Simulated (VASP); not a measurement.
# La12Sb4O11 (a cell with a defect) in VASP: single point with r2SCAN

Aim: the single point of La12Sb4O11 (a cell with a defect) with r2SCAN.

Everything below comes from runs of VASP 6.6.1. Logs are shortened: lines on timing, memory, paths and dates and some standing lists are left out, and cuts for length are marked.

### 1 The cell of the first run

The cell holds a defect, 27 atoms: a = 8.247 Å, b = 7.247 Å, c = 11.102 Å, α = 81.94°, β = 79.30°, γ = 73.47°.

### 2 Single point, r2SCAN

File POSCAR:

```
La12Sb4O11
1.0
    0.0000000000     -8.2470808700      0.0000000000
   -6.9476323700     -2.0617702200      0.0027968600
   -1.0170352400     -2.0617702200    -10.8609003700
La Sb O
12 4 11
Direct
    0.1777839775      0.2697096207      0.9332751425
    0.3190993646      0.7330394346      0.0670355296
    0.1874797397      0.8458661937      0.4053248459
    0.3099965490      0.1579077788      0.5936960497
    0.3993015976      0.6192476713      0.7130882050
    0.0972889692      0.3849789261      0.2868985651
    0.6997359501      0.2827089877      0.9624021344
    0.7989025813      0.7214925750      0.0356406836
    0.6905029278      0.8090033352      0.4224605247
    0.8067844527      0.1952798192      0.5756748481
    0.9045908456      0.6315190352      0.7013128756
    0.5933870431      0.3721413016      0.2974440163
    0.4513902723      0.0416910064      0.2050639015
    0.0455139200      0.9627037292      0.7939542076
    0.9476759812      0.0328993478      0.1702108437
    0.5493559271      0.9714356646      0.8289556724
    0.2470745649      0.5028726412     -0.0003709210
    0.2853150721      0.5602206248      0.3059314371
    0.2123091793      0.4439320645      0.6926664788
    0.4062003740      0.8146067452      0.5277711005
    0.0916492933      0.1879392124      0.4715750504
    0.8909877799      0.4746185034      0.9058635202
    0.6069430743      0.5296721297      0.0924783751
    0.7935321205      0.4891393993      0.3641489121
    0.7030959067      0.5111109383      0.6397419430
    0.9140313959      0.8351733847      0.5122008925
    0.5829282536      0.1683506879      0.4865567009
```

File INCAR.step1:

```
SYSTEM = La12Sb4O11
  ALGO = Normal
  EDIFF = 1E-4
  ENCUT = 520
  GGA = PE
  ISMEAR = 0
  LASPH = .True.
  LCHARG = .False.
  LREAL = Auto
  LWAVE = .True.
  NBANDS = 128
  NELM = 100
  PREC = Accurate
  SIGMA = 0.01
```

File INCAR.step2:

```
SYSTEM = La12Sb4O11
  ALGO = Normal
  EDIFF = 1E-6
  ENCUT = 520
  ISIF = 2
  ISMEAR = 0
  ISTART = 1
  LASPH = .True.
  LCHARG = .True.
  LELF = .True.
  LMIXTAU = .True.
  LREAL = Auto
  LVHAR = .True.
  LWAVE = .False.
  METAGGA = R2SCAN
  NBANDS = 128
  NELM = 100
  PREC = Accurate
  SIGMA = 0.01
```

File KPOINTS:

```
k-points
0
Gamma
  1 1 1
  0 0 0
```

Potentials or basis: VASP PAW PBE potentials, release 64 (La, Sb, O).

The run is started by

```bash
> cat potpaw_PBE.64/La/POTCAR potpaw_PBE.64/Sb/POTCAR potpaw_PBE.64/O/POTCAR > POTCAR
> cp INCAR.step1 INCAR
> mpirun -np 1 vasp_gam > vasp.out
> cp INCAR.step2 INCAR
> mpirun -np 1 vasp_gam > vasp.out
```

OUTCAR:

```text
SYSTEM = La12Sb4O11
   EDIFF = 1E-6
   ENCUT = 520
   ISIF = 2
   ISMEAR = 0
   ISTART = 1
   LASPH = .True.
   LREAL = Auto
   METAGGA = R2SCAN
   NELM = 100
   PREC = Accurate

 ion  position               nearest neighbor table
   1  0.178  0.270  0.933-  17 2.19  22 2.46  19 2.79  16 3.32  14 3.39  15 3.49
   2  0.319  0.733  0.067-  17 2.19  23 2.46  18 2.77  15 3.32  13 3.39  16 3.51
   3  0.187  0.846  0.405-  18 2.35  26 2.36  20 2.40  21 2.55  13 3.28  15 3.46
   4  0.310  0.158  0.594-  19 2.35  27 2.36  21 2.39  20 2.55  14 3.28  16 3.46
   5  0.399  0.619  0.713-  19 2.32  20 2.33  25 2.42  14 3.32  16 3.61
   6  0.097  0.385  0.287-  18 2.32  21 2.33  24 2.43  13 3.33  15 3.61
   7  0.700  0.283  0.962-  23 2.33  22 2.33  15 3.35  16 3.47  14 3.53  13 3.63
   8  0.799  0.721  0.036-  22 2.32  23 2.34  16 3.35  15 3.47  13 3.55  14 3.62
   9  0.691  0.809  0.422-  26 2.32  24 2.37  20 2.41  27 2.65  13 3.36  15 3.67
  10  0.807  0.195  0.576-  27 2.32  25 2.36  21 2.41  26 2.66  14 3.37  16 3.68
  11  0.905  0.632  0.701-  25 2.32  22 2.39  26 2.39  19 2.51  14 3.30  16 3.46
  12  0.593  0.372  0.297-  24 2.33  27 2.39  23 2.40  18 2.51  13 3.30  15 3.45
  13  0.451  0.042  0.205-   3 3.28  12 3.30   6 3.33   9 3.36   2 3.39   8 3.55   7 3.63
  14  0.046  0.963  0.794-   4 3.28  11 3.30   5 3.32  10 3.37   1 3.39   7 3.53   8 3.62
  15  0.948  0.033  0.170-   2 3.32   7 3.35  12 3.45   3 3.46   8 3.47   1 3.49   6 3.61   9 3.67

  16  0.549  0.971  0.829-   1 3.32   8 3.35   4 3.46  11 3.46   7 3.47   2 3.51   5 3.61  10 3.68

  17  0.247  0.503  1.000-   2 2.19   1 2.19
  18  0.285  0.560  0.306-   6 2.32   3 2.35  12 2.51   2 2.77
  19  0.212  0.444  0.693-   5 2.32   4 2.35  11 2.51   1 2.79
  20  0.406  0.815  0.528-   5 2.33   3 2.40   9 2.41   4 2.55
  21  0.092  0.188  0.472-   6 2.33   4 2.39  10 2.41   3 2.55
  22  0.891  0.475  0.906-   8 2.32   7 2.33  11 2.39   1 2.46
  23  0.607  0.530  0.092-   7 2.33   8 2.34  12 2.40   2 2.46
  24  0.794  0.489  0.364-  12 2.33   9 2.37   6 2.43
  25  0.703  0.511  0.640-  11 2.32  10 2.36   5 2.42
  26  0.914  0.835  0.512-   9 2.32   3 2.36  11 2.39  10 2.66
  27  0.583  0.168  0.487-  10 2.32   4 2.36  12 2.39   9 2.65

  Warning from LATTYP: Got some problem with cell dimensions!
  Tried to take original basis but could not verify dimensions!
  LATTYP: Found a triclinic cell.
 ALAT       =     7.2471028564
 B/A-ratio  =     2.3424362681
 C/A-ratio  =     4.3578182318
 COS(alpha) =     0.0059123773
 COS(beta)  =     0.6318633795
 COS(gamma) =     0.7620710328

  Lattice vectors:

 A1 = (   6.9476323700,   2.0617702200,  -0.0027968600)
 A2 = (  12.8782295000,   2.0617702200, -10.8664940900)
 A3 = (  15.9293352200,  16.4941617500,  21.7162070200)

Analysis of symmetry for initial positions (statically):
=====================================================================
[... 162 lines left out ...]
   NUPDOWN=      -1.0000    fix difference up-down
   EMIN   =  10.00;   EMAX   =-10.00  energy-range for DOS
   EFERMI =   0.00;   METHOD = LEGACY
   ISMEAR =     0;   SIGMA  =   0.01  broadening in eV -4-tet -1-fermi 0-gaus
   EFERMI_NEDOS =   21; number of points for ismear=-14 and -15
   IALGO  =     38    algorithm
   IMIX   =      4    mixing-type and parameters
     AMIX     =   0.40;   BMIX     =  1.00
     AMIX_MAG =   1.60;   BMIX_MAG =  1.00
  volume/ion in A,a.u.               =      23.05       155.54
  Fermi-wavevector in a.u.,A,eV,Ry     =   1.154039  2.180818 18.120328  1.331807
  Thomas-Fermi vector in A             =   2.290679
   LORBIT       =      0    0 simple, 1 ext, 2 COOP (PROOUT), +10 PAW based schemes
   METAGGA = R2SCAN    functional components
   LHFCALC =     F    Hartree Fock is set to
   AEXX    =    0.0000 exact exchange contribution
   IVDW    =     0    specifies the selected vdW correction
   LEPSILON=     F    determine dielectric tensor
   LRPA    =     F    only Hartree local field effects (RPA)
 non-spin polarized calculation
 Gauss-broadening in eV      SIGMA  =   0.01
  energy-cutoff  :      520.00
  volume of cell :      622.33
 maximum number of plane-waves:      8395
 NGX is ok and might be reduce to    64
   NGX = 31   NGY = 27   NGZ = 41

 number of electron     218.0000003 magnetization

 Free energy of the ion-electron system (eV)
  ---------------------------------------------------
  ext. energy  EPLUGINS =         0.00000000
  ---------------------------------------------------
  free energy    TOTEN  =      -602.57232980 eV

  energy without entropy =     -602.57232980  energy(sigma->0) =     -602.57232980

 E-fermi :   8.2930     XC(G=0): -10.2718

 val. band max:        8.1676340807   @ k =   0.0000   0.0000   0.0000
 cond. band min:       8.5891764814   @ k =   0.0000   0.0000   0.0000
 fundamental gap:      0.4215424007
 Fermi energy:         8.2930358755

 k-point     1 :       0.0000    0.0000    0.0000
  band No.  band energies     occupation
      1     -26.4283      2.00000
      2     -26.3301      2.00000
      3     -26.2398      2.00000
      4     -26.1951      2.00000
      5     -26.1346      2.00000
      6     -26.0819      2.00000
[... 113 lines left out ...]
    120       9.5528      0.00000
    121       9.6036      0.00000
 [bands above 121 left out]

------------------------ aborting loop because EDIFF is reached ----------------------------------------

  FORCE on cell =-STRESS in cart. coord.  units (eV):
  Direction    XX          YY          ZZ          XY          YZ          ZX
  --------------------------------------------------------------------------------------
  -------------------------------------------------------------------------------------
  Total       -1.0685446      7.1665684      4.2101550     -0.6831264      5.1765930      1.0585016
  in kB       -2.7509580     18.4502624     10.8390042     -1.7587023     13.3270896      2.7251024
  external PRESSURE =       8.8461029 kB  Pullay stress =       0.0000000 kB

 VOLUME and BASIS-vectors are now :
 -----------------------------------------------------------------------------
  energy-cutoff  :      520.00
  volume of cell :      622.33
      direct lattice vectors                 reciprocal lattice vectors
     0.000000000 -8.247080870  0.000000000     0.035991391 -0.121255025  0.019648048
    -6.947632370 -2.061770220  0.002796860    -0.143928500  0.000000000  0.013477737
    -1.017035240 -2.061770220-10.860900370    -0.000037064  0.000000000 -0.092069927

 POSITION                                       TOTAL-FORCE (eV/Angst)
 -----------------------------------------------------------------------------------
     -2.82302     -3.94648    -10.13545        -0.013123      0.000402      0.004306
     -5.16107     -4.28121     -0.72602         0.032350     -0.006302     -0.020741
     -6.28900     -4.12583     -4.39983        -0.001790     -0.001687     -0.031215
     -1.70089     -4.10620     -6.44763        -0.005107     -0.000277      0.031406
     -5.02754     -6.04004     -7.74305        -0.005326      0.010796      0.000876
     -2.96648     -2.18761     -3.11490         0.000999     -0.012549      0.001475
[... 19 lines left out ...]
     -6.32340    -10.31607     -5.56063         0.026783      0.006136      0.020197
     -1.66448     -6.15772     -5.28397        -0.017846     -0.003042     -0.020218
 -----------------------------------------------------------------------------------
    total drift:                                0.005124      0.007667     -0.003709

  FREE ENERGIE OF THE ION-ELECTRON SYSTEM (eV)
  ---------------------------------------------------
  free  energy   TOTEN  =      -602.5723298034 eV

  energy  without entropy=     -602.5723298034  energy(sigma->0) =     -602.57232980
```

It took 18 min on 1 thread of Intel Xeon Platinum 8259CL at 2.50GHz (Skylake/Cascade Lake), shared host; peak memory 0.74 GiB.

What came out:

```yaml
Free_energy: -602.5723 eV
Pressure: 0.9 GPa
Largest_force: 0.072 eV/Å
```

Forces on the atoms (eV/Å):
```
La  -0.013  0.000  0.004
La   0.032 -0.006 -0.021
La  -0.002 -0.002 -0.031
La  -0.005  0.000  0.031
La  -0.005  0.011  0.001
La   0.001 -0.013  0.001
La  -0.031 -0.030  0.016
La   0.035  0.018 -0.005
La   0.020 -0.007 -0.048
La  -0.034  0.005  0.063
La  -0.009 -0.007 -0.026
La   0.017  0.002  0.036
Sb   0.019  0.000 -0.027
Sb  -0.024  0.005  0.024
Sb  -0.026 -0.001  0.022
Sb   0.014  0.002 -0.024
O   -0.007  0.007  0.005
O    0.004  0.009 -0.007
O   -0.006 -0.016  0.016
O   -0.004  0.012  0.001
O    0.009 -0.009  0.001
O   -0.002  0.005  0.012
O   -0.004  0.004 -0.008
O    0.025  0.005 -0.031
O   -0.016  0.001 -0.006
O    0.027  0.006  0.020
O   -0.018 -0.003 -0.020
```

Stress tensor (GPa, compression positive):
```
-0.28 -0.18  0.27
-0.18  1.85  1.33
 0.27  1.33  1.08
```

Caveat: the k points lie up to 0.91 Å⁻¹ apart; the PAW data sets were made with another functional, which shifts forces and pressure a little; spin-orbit coupling is left out, which moves the levels of the heavy elements.
